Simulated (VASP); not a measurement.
Here is a VASP 6.6.1 calculation.

File INCAR:

```
PREC     = Accurate       # precision mode
ENCUT    = 520            # plane-wave cutoff, eV
EDIFF    = 1E-6           # SCF threshold, eV
ISMEAR   = -1             # smearing method
SIGMA    = 0.05           # smearing width, eV
LREAL    = Auto         
LASPH    = T              # aspherical terms in the spheres
NELM     = 100            # most SCF steps
ALGO     = Fast           # electronic algorithm
ISIF     = 2              # what is computed and relaxed
LWAVE    = F              # write WAVECAR
LCHARG   = F              # write CHGCAR
GGA      = PE             # functional
NBANDS   = 58             # bands
```

KPOINTS

```
regular mesh
0
Gamma
  2 2 2
```

Contents of POSCAR:

```
Cu3H6Cl2O6
1.0
    3.4476350000      1.9904930000      4.7271370000
   -3.4476350000      1.9904930000      4.7271370000
    0.0000000000     -3.9809860000      4.7271370000
Cu H Cl O
3 6 2 6
Direct
    0.4836837593      0.4826105598      0.5128885352
    0.4887806461      0.4741909346      0.0116775569
   -0.0125090385      0.5714564915      0.5015041481
    0.2457718194      0.3333680992      0.8113000031
    0.8094763796      0.2773434827      0.2380835623
    0.1627255577      0.8668894266      0.1506765960
    0.7768980688      0.7170889533      0.1639721189
    0.1861211516      0.7389348920      0.7486631652
    0.8316972591      0.1638191340      0.8097412078
    0.1790987147      0.1511375181      0.1928499396
    0.8762013060      0.8410467725      0.7499323734
    0.1867063129      0.6756791886      0.1550802500
    0.2372576069      0.3256080269      0.6625695504
    0.6498555487      0.3127548985      0.2600535035
    0.8041345939      0.3271409447      0.8665933617
    0.7834337397      0.5986694012      0.3347076898
    0.3743763344      0.6590932491      0.7490892888
```

Potentials or basis: VASP PAW PBE potentials, release 64 (Cu, H, Cl, O).

Command:

```console
$ cat potpaw_PBE.64/Cu/POTCAR potpaw_PBE.64/H/POTCAR potpaw_PBE.64/Cl/POTCAR potpaw_PBE.64/O/POTCAR > POTCAR
$ mpirun -np 1 vasp_std > vasp.out
```

Task: Predict the pressure.

Result: 0.9 GPa.

Task: What does it give for the band gap on the k mesh?

Result: None (metal or under the smearing width).

Forces on the atoms (eV/Å):
```
Cu   1.378  2.220  0.633
Cu   0.006 -0.546  0.999
Cu   0.882 -0.586 -0.265
H   -0.487 -2.213  0.484
H    4.455  2.991  3.149
H    1.925 -0.159 -1.063
H    0.872 -1.427  0.624
H    1.042 -0.423  1.033
H   -1.853 -0.102  2.343
Cl   0.697  0.066  0.046
Cl  -0.697 -0.134  0.006
O   -1.453 -0.584  2.245
O    0.009  2.215 -0.501
O   -6.336 -4.463 -3.491
O    1.854  1.623 -3.433
O   -1.866  0.162 -1.070
O   -0.428  1.360 -1.738
```

Caveat: the k mesh is coarse (spacing up to 0.57 Å⁻¹), so the values aren't converged; an odd number of electrons without spin polarisation forces a metal; a magnetic or distorted state may lie lower; the run has no spin polarisation; semilocal functionals often make such compounds metallic where correlation or magnetic order opens a gap, which also shifts bond lengths. With open d or f shells a metallic result of PBE can be an artefact of self-interaction; +U or a hybrid may open a gap.

Run time: the PBE single point behind this (17 atoms in its input) took 2.6 min of wall time on one MPI rank of AMD EPYC 9R45 (Zen 5). The host was shared with other jobs.
